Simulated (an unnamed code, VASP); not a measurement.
# CoSi2: VASP beside the unnamed code, part 2 of 2

One calculation is typed for both programs; each brings its own data sets. How far apart do they land? The cell is taken from a series of runs on this material, whose earlier steps may have relaxed, scaled, displaced or heated it; both programs get it as it stands.

VASP 6.6.1 and the unnamed code.

So far: The starting structure; the unnamed code: zone-centre phonons, PBEsol.

### 3. VASP: zone-centre phonons, PBEsol

Level of this step: PBEsol, no spin polarisation; plane waves and PAW (Si, Co) (VASP).

The same cell, functional, mesh and smearing now go to VASP, with its own data sets.

Lines of VASP's logs that name or quote its potential files are left out.

INCAR

```
SYSTEM = CoSi2
PREC = Accurate
ENCUT = 600
EDIFF = 1E-08
NELM = 120
ISMEAR = 1
SIGMA = 0.2
LREAL = .FALSE.
ALGO = Normal
GGA = PS
NBANDS = 14
LASPH = .TRUE.
LORBIT = 11
LWAVE = .FALSE.
LCHARG = .FALSE.
ISIF = 2
IBRION = 8
GGA_COMPAT = .FALSE.
KPAR = 2
```

POSCAR

```
CoSi2
1.0
   -0.0144938771      2.6442061498      2.6717842266
    2.6442061498     -0.0144938771      2.6717842266
    2.6297122727      2.6297122727      0.0000000000
Si Co
2 1
Direct
    0.2517040361      0.2517040361      0.2482959639
    0.7482959639      0.7482959639      0.7517040361
    0.0000000000      0.0000000000      0.0000000000
```

KPOINTS

```
Automatic mesh
0
Gamma
16 16 16
0 0 0
```

The projector-augmented-wave data sets are Si and Co (PBE family, release 64).

On the command line:

```sh
> mpirun -np 2 vasp_std
```

Numbers of over 12 decimals in the logs are rounded to 6 here.

The log of the run:

```text
[banner, memory and clock lines left out]
running    2 mpi-ranks, on    1 nodes
 distrk:  each k-point on    1 cores,    2 groups
 distr:  one band on    1 cores,    1 groups

 POSCAR found type information on POSCAR SiCo
 POSCAR found :  2 types and       3 ions
|                                                                             |
|               ----> ADVICE to this user running VASP <----                  |
|                                                                             |
|     You enforced a specific xc type in the INCAR file but a different       |
|     [... a line on the potential file left out ...]
|     I HOPE YOU KNOW WHAT YOU ARE DOING!                                     |
|                                                                             |

 LDA part: xc-table for (Slater+PW92), standard interpolation
 POSCAR, INCAR and KPOINTS ok, starting setup
 FFT: planning ... GRIDC
 FFT: planning ... GRID_SOFT
 FFT: planning ... GRID
 WAVECAR not read
 entering main loop
       N       E                     dE             d eps       ncg     rms          rms(c)
DAV:   1     0.701267962655E+02    0.70127E+02   -0.76689E+03 17388   0.131E+03
DAV:   2    -0.184198559638E+02   -0.88547E+02   -0.80732E+02 18108   0.242E+02
DAV:   3    -0.225276001626E+02   -0.41077E+01   -0.39739E+01 22742   0.583E+01
DAV:   4    -0.226096676495E+02   -0.82067E-01   -0.81937E-01 20658   0.766E+00
DAV:   5    -0.226121266534E+02   -0.24590E-02   -0.24587E-02 23528   0.143E+00    0.154E+01
DAV:   6    -0.261710055323E+02   -0.35589E+01   -0.32669E+01 20098   0.123E+02    0.177E+01
DAV:   7    -0.210142403272E+02    0.51568E+01   -0.14100E+01 22252   0.961E+01    0.357E+00
DAV:   8    -0.210184309708E+02   -0.41906E-02   -0.97595E-01 21380   0.720E+00    0.193E+00
DAV:   9    -0.209795857909E+02    0.38845E-01   -0.99565E-02 21714   0.634E+00    0.464E-01
DAV:  10    -0.209791395554E+02    0.44624E-03   -0.70891E-03 26218   0.124E+00    0.111E-01
DAV:  11    -0.209789768951E+02    0.16266E-03   -0.63755E-04 25366   0.486E-01    0.405E-02
DAV:  12    -0.209789876562E+02   -0.10761E-04   -0.37961E-05 20456   0.511E-02    0.206E-02
DAV:  13    -0.209789859495E+02    0.17067E-05   -0.35067E-06 26326   0.256E-02    0.568E-03
DAV:  14    -0.209789859421E+02    0.73933E-08   -0.90244E-07 27242   0.137E-02    0.278E-03
DAV:  15    -0.209789860348E+02   -0.92640E-07   -0.13345E-07 25962   0.680E-03    0.733E-04
DAV:  16    -0.209789860505E+02   -0.15701E-07   -0.10535E-08 12930   0.123E-03    0.266E-04
DAV:  17    -0.209789860462E+02    0.42719E-08   -0.37724E-09 11844   0.692E-04
   1 F= -.20978986E+02 E0= -.20979231E+02  d E =0.735379E-03
 Linear response reoptimize wavefunctions to high precision
DAV:   1    -0.209789860482E+02   -0.20223E-08   -0.77679E-10 13522   0.405E-04
DAV:   2    -0.209789860482E+02   -0.22283E-10   -0.19990E-10 11082   0.132E-04
 Linear response DOF=           4
 Linear response progress:
  Degree of freedom:   1/  4
       N       E                     dE             d eps       ncg     rms          rms(c)
RMM:   1    -0.206390241222E-01   -0.20639E-01    0.28603E-02144448   0.131E+00
RMM:   2    -0.179546327212E-01    0.26844E-02   -0.10999E-03 80730   0.581E-01    0.103E-01
RMM:   3    -0.181508502939E-01   -0.19622E-03   -0.53990E-04 95489   0.178E-01    0.544E-02
RMM:   4    -0.183615453124E-01   -0.21070E-03   -0.93638E-05 89333   0.746E-02    0.881E-03
RMM:   5    -0.183493506688E-01    0.12195E-04   -0.85033E-06 99613   0.224E-02    0.550E-03
RMM:   6    -0.183258745380E-01    0.23476E-04   -0.15046E-06 99435   0.897E-03    0.130E-03
RMM:   7    -0.183389772664E-01   -0.13103E-04   -0.31941E-07 94685   0.429E-03    0.494E-04
RMM:   8    -0.183378958071E-01    0.10815E-05   -0.53289E-08102033   0.136E-03    0.271E-04
RMM:   9    -0.183375669367E-01    0.32887E-06   -0.48703E-09 92796   0.567E-04    0.889E-05
RMM:  10    -0.183375526979E-01    0.14239E-07    0.29953E-09104988   0.172E-04    0.282E-05
RMM:  11    -0.183375684059E-01   -0.15708E-07    0.51917E-09104462   0.606E-05    0.102E-05
RMM:  12    -0.183375615374E-01    0.68685E-08    0.51827E-09105013   0.258E-05    0.482E-06
 first order change of Fermi-energy  -0.23717E-05
 force on displaced ion       1 direction 1 :  -9.485  -0.125   0.000
 Linear response progress:
  Degree of freedom:   2/  4
       N       E                     dE             d eps       ncg     rms          rms(c)
RMM:   1    -0.206099946198E-01   -0.20610E-01    0.27017E-02 42738   0.131E+00
RMM:   2    -0.178947912422E-01    0.27152E-02   -0.86129E-04 24687   0.580E-01    0.101E-01
RMM:   3    -0.181133314888E-01   -0.21854E-03   -0.52967E-04 28804   0.179E-01    0.544E-02
RMM:   4    -0.183193549533E-01   -0.20602E-03   -0.10908E-04 23725   0.111E-01    0.353E-02
RMM:   5    -0.183221218046E-01   -0.27669E-05   -0.29679E-05 23499   0.751E-02    0.757E-03
RMM:   6    -0.183071326515E-01    0.14989E-04   -0.51466E-06 29815   0.165E-02    0.455E-03
RMM:   7    -0.182881717017E-01    0.18961E-04   -0.10773E-06 28758   0.809E-03    0.127E-03
RMM:   8    -0.182979413554E-01   -0.97697E-05   -0.20132E-07 27788   0.364E-03    0.307E-04
RMM:   9    -0.182982955761E-01   -0.35422E-06   -0.21951E-08 32652   0.110E-03    0.125E-04
RMM:  10    -0.182977186220E-01    0.57695E-06    0.54982E-09 29714   0.375E-04    0.432E-05
RMM:  11    -0.182978636166E-01   -0.14499E-06    0.12076E-09 31147   0.139E-04    0.137E-05
RMM:  12    -0.182978447336E-01    0.18883E-07    0.12501E-09 32188   0.459E-05    0.632E-06
RMM:  13    -0.182978376134E-01    0.71202E-08    0.14516E-09 32776   0.164E-05    0.199E-06
 first order change of Fermi-energy   0.19536E-01
 force on displaced ion       1 direction 3 :   0.000   0.000  -9.065
 Linear response progress:
  Degree of freedom:   3/  4
       N       E                     dE             d eps       ncg     rms          rms(c)
RMM:   1    -0.175907609020E+00   -0.17591E+00   -0.13251E-01 50150   0.268E+00
RMM:   2    -0.172429120680E+00    0.34785E-02   -0.29978E-03 43745   0.731E-01    0.194E-01
RMM:   3    -0.172356580875E+00    0.72540E-04   -0.55863E-04 48114   0.178E-01    0.113E-01
RMM:   4    -0.172971184225E+00   -0.61460E-03   -0.36457E-04 51281   0.135E-01    0.931E-03
RMM:   5    -0.172943241141E+00    0.27943E-04   -0.15994E-05 51778   0.358E-02    0.613E-03
RMM:   6    -0.172938874518E+00    0.43666E-05   -0.14531E-06 47098   0.127E-02    0.425E-03
RMM:   7    -0.172913967911E+00    0.24907E-04   -0.57989E-07 52595   0.652E-03    0.101E-03
RMM:   8    -0.172906399664E+00    0.75682E-05   -0.36370E-08 53768   0.179E-03    0.425E-04
RMM:   9    -0.172901220843E+00    0.51788E-05   -0.28906E-09 50824   0.464E-04    0.775E-05
RMM:  10    -0.172901421349E+00   -0.20051E-06   -0.74931E-10 55305   0.159E-04    0.231E-05
RMM:  11    -0.172901256199E+00    0.16515E-06   -0.48255E-10 52066   0.799E-05    0.599E-06
RMM:  12    -0.172901309104E+00   -0.52905E-07   -0.52591E-10 56171   0.351E-05    0.202E-06
RMM:  13    -0.172901297218E+00    0.11886E-07   -0.37369E-10 59751   0.190E-05    0.437E-07
RMM:  14    -0.172901296294E+00    0.92438E-09   -0.82518E-10 46055   0.134E-05    0.196E-07
 first order change of Fermi-energy   0.47311E-03
 force on displaced ion       3 direction 1 : -12.779  -0.198   0.000
 Linear response progress:
  Degree of freedom:   4/  4
       N       E                     dE             d eps       ncg     rms          rms(c)
RMM:   1    -0.176026361189E+00   -0.17603E+00   -0.13356E-01 28466   0.268E+00
RMM:   2    -0.172397794294E+00    0.36286E-02   -0.30582E-03 24709   0.736E-01    0.194E-01
RMM:   3    -0.172319973267E+00    0.77821E-04   -0.57089E-04 27214   0.179E-01    0.113E-01
RMM:   4    -0.172922971899E+00   -0.60300E-03   -0.36309E-04 28938   0.134E-01    0.964E-03
RMM:   5    -0.172898385700E+00    0.24586E-04   -0.16843E-05 29130   0.350E-02    0.483E-03
RMM:   6    -0.172881961823E+00    0.16424E-04   -0.12136E-06 29707   0.857E-03    0.164E-03
RMM:   7    -0.172866356568E+00    0.15605E-04   -0.10931E-07 27293   0.340E-03    0.997E-04
RMM:   8    -0.172862317434E+00    0.40391E-05   -0.25392E-08 25426   0.194E-03    0.379E-04
RMM:   9    -0.172859090384E+00    0.32270E-05   -0.72078E-09 29517   0.678E-04    0.531E-05
RMM:  10    -0.172858767177E+00    0.32321E-06   -0.18171E-09 31794   0.169E-04    0.237E-05
RMM:  11    -0.172858577680E+00    0.18950E-06   -0.17072E-09 30002   0.664E-05    0.465E-06
RMM:  12    -0.172858609893E+00   -0.32213E-07   -0.15445E-09 31677   0.311E-05    0.260E-06
RMM:  13    -0.172858591385E+00    0.18508E-07   -0.12554E-09 32733   0.196E-05    0.576E-07
RMM:  14    -0.172858588131E+00    0.32542E-08   -0.67542E-10 27304   0.151E-05    0.240E-07
 first order change of Fermi-energy  -0.55386E-05
 force on displaced ion       3 direction 3 :  -0.000  -0.000 -12.776
 Linear response finished
```

Parts of OUTCAR (step 3):

```text
ion  position               nearest neighbor table
   1  0.252  0.252  0.248-   3 2.29   3 2.29   3 2.30   3 2.30   2 2.64   2 2.64   2 2.64   2 2.64
                             2 2.65   2 2.69
   2  0.748  0.748  0.752-   3 2.29   3 2.29   3 2.30   3 2.30   1 2.64   1 2.64   1 2.64   1 2.64
                             1 2.65   1 2.69
   3  0.000  0.000  0.000-   2 2.29   1 2.29   2 2.29   1 2.29   2 2.30   2 2.30   1 2.30   1 2.30

  LATTYP: Found a body centered orthorhombic cell.
 ALAT       =     3.7189747612
 B/A-ratio  =     1.0110231657
 C/A-ratio  =     1.4368391281

 Subroutine GETGRP returns: Found  8 space group operations
 (whereof  8 operations were pure point group operations)

The static configuration has the point symmetry D_2h.

 Found    621 irreducible k-points:

   k-points           NKPTS =    621   k-points in BZ     NKDIM =    621   number of bands    NBANDS=     14

   dimension x,y,z NGX =    30 NGY =   30 NGZ =   30
   dimension x,y,z NGXF=    60 NGYF=   60 NGZF=   60

   ENCUT  =  600.0 eV  44.10 Ry    6.64 a.u.   7.51  7.51  7.43*2*pi/ulx,y,z

   NELECT =      17.0000    total number of electrons

 k-points in reciprocal lattice and weights: Automatic mesh
   0.00000000  0.00000000  0.00000000       0.000
   0.06250000 -0.00000000  0.00000000       0.001
   0.12500000 -0.00000000  0.00000000       0.001
   0.18750000 -0.00000000  0.00000000       0.001
   0.25000000 -0.00000000  0.00000000       0.001
   0.31250000 -0.00000000  0.00000000       0.001
   0.37500000 -0.00000000  0.00000000       0.001
   0.43750000 -0.00000000  0.00000000       0.001
   0.50000000 -0.00000000  0.00000000       0.000
[...]
0.25000000  0.25000000  0.50000000       0.000
  -0.25000000  0.25000000  0.50000000       0.000

 average (electrostatic) potential at core
       1 -78.7885       2 -78.7885       3 -77.7396

  Total        0.2392052      0.2392052      0.0070444      0.2307841      0.0000000      0.0000000
  in kB       10.2582268     10.2582268      0.3020968      9.8970910      0.0000000      0.0000000
  external PRESSURE =       6.9395168 kB  Pullay stress =       0.0000000 kB

  energy-cutoff  :      600.00
  volume of cell :       37.36
      direct lattice vectors                 reciprocal lattice vectors
    -0.014493877  2.644206150  2.671784227    -0.188061833  0.188061833  0.187140861
     2.644206150 -0.014493877  2.671784227     0.188061833 -0.188061833  0.187140861
     2.629712273  2.629712273  0.000000000     0.190134870  0.190134870 -0.187140861

 POSITION                                       TOTAL-FORCE (eV/Angst)
 -----------------------------------------------------------------------------------
      1.31486      1.31486      1.34500        -0.000000     -0.000000      0.000132
      3.94457      3.94457      3.99857         0.000000      0.000000     -0.000132
      0.00000      0.00000      0.00000        -0.000000      0.000000      0.000000
 -----------------------------------------------------------------------------------
    total drift:                                0.000000      0.000000     -0.000000

 Eigenvectors and eigenvalues of the dynamical matrix
 ----------------------------------------------------

   1 f  =   10.524595 THz    66.127983 2PiTHz  351.062714 cm-1    43.526210 meV
             X         Y         Z           dx          dy          dz
      1.314856  1.314856  1.344998     0.500000    0.500000   -0.000000
      3.944568  3.944568  3.998571    -0.500000   -0.500000    0.000000
      0.000000  0.000000  0.000000     0.000000    0.000000    0.000000

   2 f  =   10.503043 THz    65.992568 2PiTHz  350.343816 cm-1    43.437078 meV
             X         Y         Z           dx          dy          dz
      1.314856  1.314856  1.344998    -0.357824   -0.357824   -0.000000
      3.944568  3.944568  3.998571    -0.357824   -0.357824    0.000000
      0.000000  0.000000  0.000000     0.493887    0.493887    0.000000

   3 f  =   10.419197 THz    65.465749 2PiTHz  347.547018 cm-1    43.090319 meV
             X         Y         Z           dx          dy          dz
      1.314856  1.314856  1.344998     0.000000    0.000000    0.505934
      3.944568  3.944568  3.998571     0.000000    0.000000    0.505934
      0.000000  0.000000  0.000000     0.000000    0.000000   -0.698614

   4 f  =   10.402264 THz    65.359353 2PiTHz  346.982184 cm-1    43.020289 meV
             X         Y         Z           dx          dy          dz
      1.314856  1.314856  1.344998    -0.500000    0.500000   -0.000000
      3.944568  3.944568  3.998571     0.500000   -0.500000    0.000000
      0.000000  0.000000  0.000000     0.000000   -0.000000    0.000000

   5 f  =   10.338066 THz    64.955982 2PiTHz  344.840750 cm-1    42.754785 meV
             X         Y         Z           dx          dy          dz
      1.314856  1.314856  1.344998    -0.357706    0.357706    0.000000
      3.944568  3.944568  3.998571    -0.357706    0.357706   -0.000000
      0.000000  0.000000  0.000000     0.494058   -0.494058    0.000000

   6 f  =   10.109425 THz    63.519388 2PiTHz  337.214104 cm-1    41.809202 meV
             X         Y         Z           dx          dy          dz
      1.314856  1.314856  1.344998    -0.000000    0.000000    0.707107
      3.944568  3.944568  3.998571    -0.000000   -0.000000   -0.707107
      0.000000  0.000000  0.000000     0.000000    0.000000    0.000000

   7 f/i=    0.000658 THz     0.004135 2PiTHz    0.021951 cm-1     0.002722 meV
             X         Y         Z           dx          dy          dz
      1.314856  1.314856  1.344998     0.000000    0.000000   -0.493994
      3.944568  3.944568  3.998571     0.000000    0.000000   -0.493994
      0.000000  0.000000  0.000000     0.000000    0.000000   -0.715499

   8 f/i=    0.001564 THz     0.009830 2PiTHz    0.052184 cm-1     0.006470 meV
             X         Y         Z           dx          dy          dz
      1.314856  1.314856  1.344998     0.349231    0.349231   -0.000000
      3.944568  3.944568  3.998571     0.349231    0.349231    0.000000
      0.000000  0.000000  0.000000     0.506039    0.506039    0.000000

   9 f/i=    0.001950 THz     0.012253 2PiTHz    0.065052 cm-1     0.008065 meV
             X         Y         Z           dx          dy          dz
      1.314856  1.314856  1.344998    -0.349352    0.349352   -0.000000
      3.944568  3.944568  3.998571    -0.349352    0.349352    0.000000
      0.000000  0.000000  0.000000    -0.505872    0.505872    0.000000

 ELASTIC MODULI CONTR FROM IONIC RELAXATION (kBar)
 Direction    XX          YY          ZZ          XY          YZ          ZX
 --------------------------------------------------------------------------------
 XX          -0.6850     -0.6850      1.1988    -21.5337     -0.0000      0.0000
 YY          -0.6850     -0.6850      1.1988    -21.5337     -0.0000      0.0000
 ZZ           1.1988      1.1988     -2.0982     37.6886      0.0000     -0.0000
 XY         -21.5337    -21.5337     37.6886   -676.9777     -0.0000      0.0000
 YZ          -0.0000     -0.0000      0.0000     -0.0000   -604.0368      0.1839
 ZX           0.0000      0.0000     -0.0000      0.0000      0.1839   -595.4588
 --------------------------------------------------------------------------------
```

This run has no spin polarisation, so a moment on Co, if there is one, isn't seen. Its electron count is odd, so without a moment it is a metal by construction.

### 4. Side by side

Known differences besides the potentials themselves: the data sets hold 25 valence electrons in the unnamed code (on its PAW soft_1 files) and 17 in VASP; the cutoff is 420 eV in the unnamed code and 600 eV in VASP; the unnamed code makes its cores anew for this functional, VASP keeps those of its PBE data sets. Total energies have different zeros and are not compared.

Both answers:

```
             quantity  unnamed  VASP  difference
optical mode 1 (cm⁻¹)   336.3  337.2     -0.26 %
optical mode 2 (cm⁻¹)   342.6  344.8     -0.64 %
optical mode 3 (cm⁻¹)   345.3  347.0     -0.49 %
optical mode 4 (cm⁻¹)   346.0  347.5     -0.44 %
optical mode 5 (cm⁻¹)   348.2  350.3     -0.60 %
optical mode 6 (cm⁻¹)   350.1  351.1     -0.29 %
```

Modes are paired by rising frequency, not by their patterns, so a pair may set unlike modes beside each other; they are those without the splitting of longitudinal modes.

### 5. Summary of results

| Item | Value |
| --- | --- |
| r.m.s. difference of the optical zone-centre modes, each program's sorted by frequency (zone-centre phonons, PBEsol) | 1.6 cm⁻¹ |
| difference in optical mode 2 (zone-centre phonons, PBEsol) | -0.6 % |

The r.m.s. difference of the optical zone-centre modes, each program's sorted by frequency is 1.6 cm⁻¹ (zone-centre phonons, PBEsol). The data sets hold unlike numbers of valence electrons (25 in the unnamed code and 17 in VASP), so part of the differences may come from the potentials. Among the rows given in per cent, the largest difference of the zone-centre phonons, PBEsol pair is in optical mode 2, -0.6 %. Such differences can come from data sets, numerical settings and the points named under the comparisons, not from the functional's error against experiment.

[Lines on the potential files, build, host, timing and source positions are cut from VASP's logs without a mark.]

[Logs are printed without paths, hosts, clocks, repeated set-up lines and the standing remarks that a program may print on its own settings, such as how far it seeks lower states.]

[Hosts, paths, dates, database ids (printed as entryN), source tags and the programs' standing remarks are cut or masked in the printed files.]

[VASP runs that did not converge can be left out without a line of their own.]
